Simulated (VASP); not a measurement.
# TaRu (P4mm) in VASP: single point with PBEsol

Aim: the single point of TaRu with PBEsol.

Everything below comes from runs of VASP 6.6.1. Logs are shortened: lines on timing, memory, paths and dates and some standing lists are left out, and cuts for length are marked.

### Step 1. The cell of the first run

Symmetry: P4mm, No. 99, tetragonal system. The conventional cell has a = 3.053 Å, b = 3.053 Å, c = 3.389 Å, α = 90.00°, β = 90.00°, γ = 90.00°. Ta (site symmetry 4mm) has 8 Ru at 2.50 to 3.03 Å and 6 Ta at 3.05 to 3.39 Å within 3.4 Å. Ru (site symmetry 4mm) has 8 Ta at 2.50 to 3.03 Å and 6 Ru at 3.05 to 3.39 Å within 3.4 Å.

### Step 2. Single point, PBEsol (all Ta atoms moved +0.438 Å, as atom 1 along Cartesian [0 0 1])

Contents of INCAR:

```
PREC = Accurate
ENCUT = 560
EDIFF = 1E-6
ISMEAR = 0
SIGMA = 0.15
LREAL = False
LASPH = True
NELM = 120
ALGO = Normal
ISIF = 2
LWAVE = False
LCHARG = False
GGA = PS
NBANDS = 22
GGA_COMPAT = False
```

Contents of KPOINTS:

```
Automatic mesh
0
Gamma
  16 16 14
```

Contents of POSCAR:

```
TaRu
1.0
    3.0530000000      0.0000000000      0.0000000000
    0.0000000000      3.0530000000      0.0000000000
    0.0000000000      0.0000000000      3.3890000000
Ta Ru
1 1
Direct
    0.5000000000      0.5000000000      0.6290941281
    0.0000000000      0.0000000000      0.0000000000
```

Potentials or basis: VASP PAW PBE potentials, release 64 (Ta_sv_GW, Ru_sv).

On the command line:

```
$ cat potpaw_PBE.64/Ta_sv_GW/POTCAR potpaw_PBE.64/Ru_sv/POTCAR > POTCAR
$ mpirun -np 1 vasp_std > vasp.out
```

OUTCAR:

```text
PREC = Accurate
   ENCUT = 560
   EDIFF = 1E-6
   ISMEAR = 0
   LREAL = False
   LASPH = True
   NELM = 120
   ISIF = 2
   GGA = PS

 ion  position               nearest neighbor table
   1  0.500  0.500  0.629-   2 2.50   2 2.50   2 2.50   2 2.50   2 3.03   2 3.03   2 3.03   2 3.03

   2  0.000  0.000  0.000-   1 2.50   1 2.50   1 2.50   1 2.50   1 3.03   1 3.03   1 3.03   1 3.03

  LATTYP: Found a simple tetragonal cell.
 ALAT       =     3.0530000000
 C/A-ratio  =     1.1100556829

  Lattice vectors:

 A1 = (   3.0530000000,   0.0000000000,   0.0000000000)
 A2 = (   0.0000000000,   3.0530000000,   0.0000000000)
 A3 = (   0.0000000000,   0.0000000000,   3.3890000000)

Analysis of symmetry for initial positions (statically):
=====================================================================
 Subroutine PRICEL returns:
 Original cell was already a primitive cell.

 Routine SETGRP: Setting up the symmetry group for a
 simple tetragonal supercell.

 Subroutine GETGRP returns: Found  8 space group operations
 (whereof  8 operations were pure point group operations)
 out of a pool of 16 trial point group operations.

The static configuration has the point symmetry C_4v.

Analysis of symmetry for dynamics (positions and initial velocities):
=====================================================================
 Subroutine PRICEL returns:
 Original cell was already a primitive cell.

 Routine SETGRP: Setting up the symmetry group for a
 simple tetragonal supercell.

 Subroutine GETGRP returns: Found  8 space group operations
 (whereof  8 operations were pure point group operations)
 out of a pool of 16 trial point group operations.

The dynamic configuration has the point symmetry C_4v.

 Subroutine INISYM returns: Found  8 space group operations
 (whereof  8 operations are pure point group operations),
 and found     1 'primitive' translations

----------------------------------------------------------------------------------------

                                     Primitive cell

  volume of cell :      31.5882

  direct lattice vectors                    reciprocal lattice vectors
     3.053000000  0.000000000  0.000000000     0.327546675  0.000000000  0.000000000
     0.000000000  3.053000000  0.000000000     0.000000000  0.327546675  0.000000000
     0.000000000  0.000000000  3.389000000     0.000000000  0.000000000  0.295072293

  length of vectors
     3.053000000  3.053000000  3.389000000     0.327546675  0.327546675  0.295072293

  position of ions in fractional coordinates (direct lattice)
     0.500000000  0.500000000  0.629094128
     0.000000000  0.000000000  0.000000000

  ion indices of the primitive-cell ions
   primitive index   ion index
                 1           1
                 2           2

----------------------------------------------------------------------------------------

 KPOINTS: Automatic mesh

Automatic generation of k-mesh.
 Grid dimensions read from file:
 generate k-points for:   16   16   14

 Generating k-lattice:

  Cartesian coordinates                     Fractional coordinates (reciprocal lattice)
     0.020471667  0.000000000  0.000000000     0.062500000  0.000000000  0.000000000
     0.000000000  0.020471667  0.000000000     0.000000000  0.062500000  0.000000000
     0.000000000  0.000000000  0.021076592     0.000000000  0.000000000  0.071428571

  Length of vectors
     0.020471667  0.020471667  0.021076592

  Shift w.r.t. Gamma in fractional coordinates (k-lattice)
     0.000000000  0.000000000  0.000000000

 Subroutine IBZKPT returns following result:
 ===========================================

 Found    360 irreducible k-points:

 Following reciprocal coordinates:
            Coordinates               Weight
  0.000000  0.000000  0.000000      1.000000
  0.062500  0.000000  0.000000      4.000000
  0.125000  0.000000  0.000000      4.000000
  0.187500  0.000000  0.000000      4.000000
  0.250000  0.000000  0.000000      4.000000
  0.312500  0.000000  0.000000      4.000000
[... 16 lines left out ...]
  0.437500  0.125000  0.000000      8.000000
  0.500000  0.125000  0.000000      4.000000
 [... further k-points ...]
   k-points           NKPTS =    360   k-points in BZ     NKDIM =    360   number of bands    NBANDS=     22
   number of dos      NEDOS =    301   number of ions     NIONS =      2
   total plane-waves  NPLWV =  16128
   dimension x,y,z NGX =    24 NGY =   24 NGZ =   28
   dimension x,y,z NGXF=    48 NGYF=   48 NGZF=   56
   ions per type =               1   1
   NGX,Y,Z   is equivalent  to a cutoff of  13.07, 13.07, 13.74 a.u.
   NGXF,Y,Z  is equivalent  to a cutoff of  26.14, 26.14, 27.47 a.u.
 SYSTEM =  unknown system
   PREC   = accura    normal or accurate (medium, high low for compatibility)
   ISTART =      0    job   : 0-new  1-cont  2-samecut
   ICHARG =      2    charge: 1-file 2-atom 10-const
   ISPIN  =      1    spin polarized calculation?
   LNONCOLLINEAR =      F non collinear calculations
   LSORBIT =      F    spin-orbit coupling
   LASPH  =      T    aspherical Exc in radial PAW
   ENCUT  =  560.0 eV  41.16 Ry    6.42 a.u.   5.89  5.89  6.54*2*pi/ulx,y,z
   NELM   =    120;   NELMIN=  2; NELMDL= -5     # of ELM steps
   EDIFF  = 0.1E-05   stopping-criterion for ELM
   LREAL  =      F    real-space projection
[... 7 lines left out ...]
   TEBEG  =    0.0;   TEEND  =   0.0 temperature during run
   PSTRESS=    0.0 pullay stress
   NELECT =      29.0000    total number of electrons
   NUPDOWN=      -1.0000    fix difference up-down
   EMIN   =  10.00;   EMAX   =-10.00  energy-range for DOS
   EFERMI =   0.00;   METHOD = LEGACY
   ISMEAR =     0;   SIGMA  =   0.15  broadening in eV -4-tet -1-fermi 0-gaus
   EFERMI_NEDOS =   21; number of points for ismear=-14 and -15
   IALGO  =     38    algorithm
   IMIX   =      4    mixing-type and parameters
     AMIX     =   0.40;   BMIX     =  1.00
     AMIX_MAG =   1.60;   BMIX_MAG =  1.00
  volume/ion in A,a.u.               =      15.79       106.58
  Fermi-wavevector in a.u.,A,eV,Ry     =   1.591106  3.006754 34.444757  2.531618
  Thomas-Fermi vector in A             =   2.689698
   LORBIT       =      0    0 simple, 1 ext, 2 COOP (PROOUT), +10 PAW based schemes
   GGA     = PS    functional components
   LHFCALC =     F    Hartree Fock is set to
   AEXX    =    0.0000 exact exchange contribution
   IVDW    =     0    specifies the selected vdW correction
   LEPSILON=     F    determine dielectric tensor
   LRPA    =     F    only Hartree local field effects (RPA)
 non-spin polarized calculation
 Gauss-broadening in eV      SIGMA  =   0.15
  energy-cutoff  :      560.00
  volume of cell :       31.59
 maximum number of plane-waves:       980
 NGX is ok and might be reduce to    24
   NGX = 11   NGY = 11   NGZ = 13

 number of electron      29.0000004 magnetization

 Free energy of the ion-electron system (eV)
  ---------------------------------------------------
  ext. energy  EPLUGINS =         0.00000000
  ---------------------------------------------------
  free energy    TOTEN  =       -25.23881812 eV

  energy without entropy =      -25.21106375  energy(sigma->0) =      -25.22494093

 E-fermi :  12.9820     XC(G=0): -13.6230

 val. band max:       12.9781140033   @ k =   0.1250   0.1250   0.3571
 cond. band min:      12.9855788386   @ k =   0.3125   0.2500   0.0000
 fundamental gap:      0.0074648352
 Fermi energy:        12.9820032686

 k-point     1 :       0.0000    0.0000    0.0000
  band No.  band energies     occupation
      1     -59.9033      2.00000
      2     -55.1735      2.00000
      3     -29.9733      2.00000
      4     -29.9733      2.00000
      5     -29.8422      2.00000
      6     -21.6063      2.00000
[... 14 lines left out ...]
     21      22.5381      0.00000
     22      22.5381      0.00000

 k-point     2 :       0.0625    0.0000    0.0000
  band No.  band energies     occupation
      1     -59.9026      2.00000
      2     -55.1731      2.00000
      3     -29.9792      2.00000
      4     -29.9719      2.00000
      5     -29.8420      2.00000
      6     -21.6044      2.00000
[... 14 lines left out ...]
     21      22.2622      0.00000
     22      22.9318      0.00000

 k-point     3 :       0.1250    0.0000    0.0000
  band No.  band energies     occupation
      1     -59.9006      2.00000
      2     -55.1718      2.00000
      3     -29.9960      2.00000
      4     -29.9680      2.00000
      5     -29.8413      2.00000
      6     -21.5991      2.00000
[... 14 lines left out ...]
     21      22.4271      0.00000
     22      23.9029      0.00000

 k-point     4 :       0.1875    0.0000    0.0000
  band No.  band energies     occupation
      1     -59.8975      2.00000
      2     -55.1699      2.00000
      3     -30.0210      2.00000
      4     -29.9621      2.00000
      5     -29.8405      2.00000
      6     -21.6002      2.00000
[... 14 lines left out ...]
     21      22.8780      0.00000
     22      25.1634      0.00000

 k-point     5 :       0.2500    0.0000    0.0000
  band No.  band energies     occupation
      1     -59.8939      2.00000
      2     -55.1675      2.00000
      3     -30.0502      2.00000
      4     -29.9551      2.00000
      5     -29.8396      2.00000
      6     -21.6894      2.00000
[... 14 lines left out ...]
     21      23.4756      0.00000
     22      26.5527      0.00000

 k-point     6 :       0.3125    0.0000    0.0000
  band No.  band energies     occupation
      1     -59.8903      2.00000
      2     -55.1653      2.00000
      3     -30.0792      2.00000
      4     -29.9481      2.00000
      5     -29.8387      2.00000
      6     -21.7784      2.00000
[... 14 lines left out ...]
     21      24.0802      0.00000
     22      27.1382      0.00000

 k-point     7 :       0.3750    0.0000    0.0000
  band No.  band energies     occupation
      1     -59.8872      2.00000
      2     -55.1634      2.00000
      3     -30.1036      2.00000
      4     -29.9422      2.00000
      5     -29.8381      2.00000
      6     -21.8527      2.00000
[... 324 lines left out ...]
      6     -21.6847      2.00000
[... 14 lines left out ...]
     21      24.1818      0.00000
     22      24.8082      0.00000

 k-point    21 :       0.3125    0.1250    0.0000
  band No.  band energies     occupation
      1     -59.8881      2.00000
      2     -55.1623      2.00000
      3     -30.0806      2.00000
      4     -29.9765      2.00000
      5     -29.8348      2.00000
      6     -21.7692      2.00000
[... 14 lines left out ...]
     21      24.8053      0.00000
     22      25.5107      0.00000

 k-point    22 :       0.3750    0.1250    0.0000
  band No.  band energies     occupation
      1     -59.8852      2.00000
      2     -55.1601      2.00000
      3     -30.1060      2.00000
      4     -29.9728      2.00000
      5     -29.8332      2.00000
      6     -21.8400      2.00000
[... 14 lines left out ...]
     21      25.0283      0.00000
     22      25.6597      0.00000

 k-point    23 :       0.4375    0.1250    0.0000
  band No.  band energies     occupation
      1     -59.8832      2.00000
      2     -55.1586      2.00000
      3     -30.1229      2.00000
      4     -29.9705      2.00000
      5     -29.8320      2.00000
      6     -21.8868      2.00000
[... 14 lines left out ...]
     21      24.9321      0.00000
     22      25.3530      0.00000

 k-point    24 :       0.5000    0.1250    0.0000
  band No.  band energies     occupation
      1     -59.8825      2.00000
      2     -55.1581      2.00000
      3     -30.1288      2.00000
      4     -29.9696      2.00000
      5     -29.8316      2.00000
      6     -21.9032      2.00000
[... 14 lines left out ...]
     21      24.8027      0.00000
     22      25.2075      0.00000

 [... further k-points ...]
[... 5 lines left out ...]
  --------------------------------------------------------------------------------------
  -------------------------------------------------------------------------------------
  Total        2.4810229      2.4810229      1.4579508      0.0000000      0.0000000     -0.0000000
  in kB      125.8392689    125.8392689     73.9483130      0.0000000      0.0000000     -0.0000000
  external PRESSURE =     108.5422836 kB  Pullay stress =       0.0000000 kB

 VOLUME and BASIS-vectors are now :
 -----------------------------------------------------------------------------
  energy-cutoff  :      560.00
  volume of cell :       31.59
      direct lattice vectors                 reciprocal lattice vectors
     3.053000000  0.000000000  0.000000000     0.327546675  0.000000000  0.000000000
     0.000000000  3.053000000  0.000000000     0.000000000  0.327546675  0.000000000
     0.000000000  0.000000000  3.389000000     0.000000000  0.000000000  0.295072293

 POSITION                                       TOTAL-FORCE (eV/Angst)
 -----------------------------------------------------------------------------------
      1.52650      1.52650      2.13200         0.000000     -0.000000     -3.105214
      0.00000      0.00000      0.00000         0.000000      0.000000      3.105214
 -----------------------------------------------------------------------------------
    total drift:                                0.000000     -0.000000     -0.000329

  FREE ENERGIE OF THE ION-ELECTRON SYSTEM (eV)
  ---------------------------------------------------
  free  energy   TOTEN  =       -25.2388181180 eV

  energy  without entropy=      -25.2110637479  energy(sigma->0) =      -25.22494093
```

It took 76 s on 1 thread of Intel Xeon 6975P-C (Granite Rapids), shared host; peak memory 0.39 GiB.

What came out:

```
Free energy            : -25.2388 eV
Pressure               : 10.9 GPa
Largest force          : 3.105 eV/Å
Band gap on the k mesh : zero (an odd number of electrons rules out a gap without spin polarisation)
```

Forces in eV/Å, atoms in the order of the input:
```
Ta   0.000  0.000 -3.105
Ru   0.000  0.000  3.105
```

Caveat: the cell differs from its parent crystal (all Ta atoms moved +0.438 Å, as atom 1 along Cartesian [0 0 1]); the stress differs along the axes, from 7 to 13 GPa; the PAW data sets were made with another functional, which shifts forces and pressure a little; spin-orbit coupling is left out, which moves the levels of the heavy elements.
